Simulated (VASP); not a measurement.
**LiRh: single point with PBEsol**

Crystal: LiRh.

```
CELL_PARAMETERS angstrom
2.63978 0.00000 0.00000
-1.31989 2.28612 0.00000
0.00000 0.00000 4.36773
ATOMIC_POSITIONS crystal
Li 0.00000 0.00000 0.50000
Rh 0.66667 0.33333 0.00000
```

```
Program                : VASP 6.6.1
Task                   : single point
Functional             : PBEsol
Potentials or basis    : VASP PAW PBE potentials, release 64 (Li_sv, Rh_pv)
Cutoff                 : 520 eV
k mesh                 : 16 × 16 × 8
Occupations            : fermi-dirac, width 0.05 eV
Spin                   : collinear spin, ferromagnetic start
Starting moments       : [0.0, 1.0] μB
Dipole correction      : no
Further INCAR settings : ALGO = Normal; EDIFF = 1e-06; NBANDS = 20
```

```yaml
Band_gap_on_the_k_mesh: zero (filled and empty bands overlap)
Net_moment: 0.00 μB per cell
Valence_electrons_inside_the_program's_atomic_spheres: Li 2.12; Rh 13.81
```

Levels at points of the mesh, in eV from the Fermi level:
Spin up:
```tsv
k point	band 5	band 6	band 7	band 8	band 9	band 10	band 11	band 12	band 13	band 14
(0.00, 0.00, 0.00)	-6.04	-3.66	-2.17	-2.17	0.28	0.28	0.62	7.42	17.60	18.53
(0.50, 0.00, 0.00)	-4.97	-3.63	-1.97	-0.44	1.53	1.53	4.89	7.98	10.16	12.42
(0.00, 0.00, 0.50)	-5.79	-2.52	-2.16	-2.16	-2.06	0.25	0.25	11.87	14.58	17.64
(0.50, 0.00, 0.50)	-4.95	-3.78	-0.74	-0.52	1.53	1.80	2.37	8.37	8.56	14.66
```
Spin down:
```
           k point  band 7  band 8  band 9  band 10  band 11  band 12
(0.00, 0.00, 0.00)   -2.17   -2.17    0.28     0.28     0.62     7.42
(0.50, 0.00, 0.00)   -1.97   -0.44    1.53     1.54     4.89     7.98
(0.00, 0.00, 0.50)   -2.16   -2.16   -2.06     0.25     0.25    11.87
(0.50, 0.00, 0.50)   -0.74   -0.52    1.53     1.80     2.37     8.37
```

Wall time 52 s on 1 thread of Intel(R) Xeon(R) 6975P-C (Granite Rapids), on a shared host, peak memory 0.23 GiB.
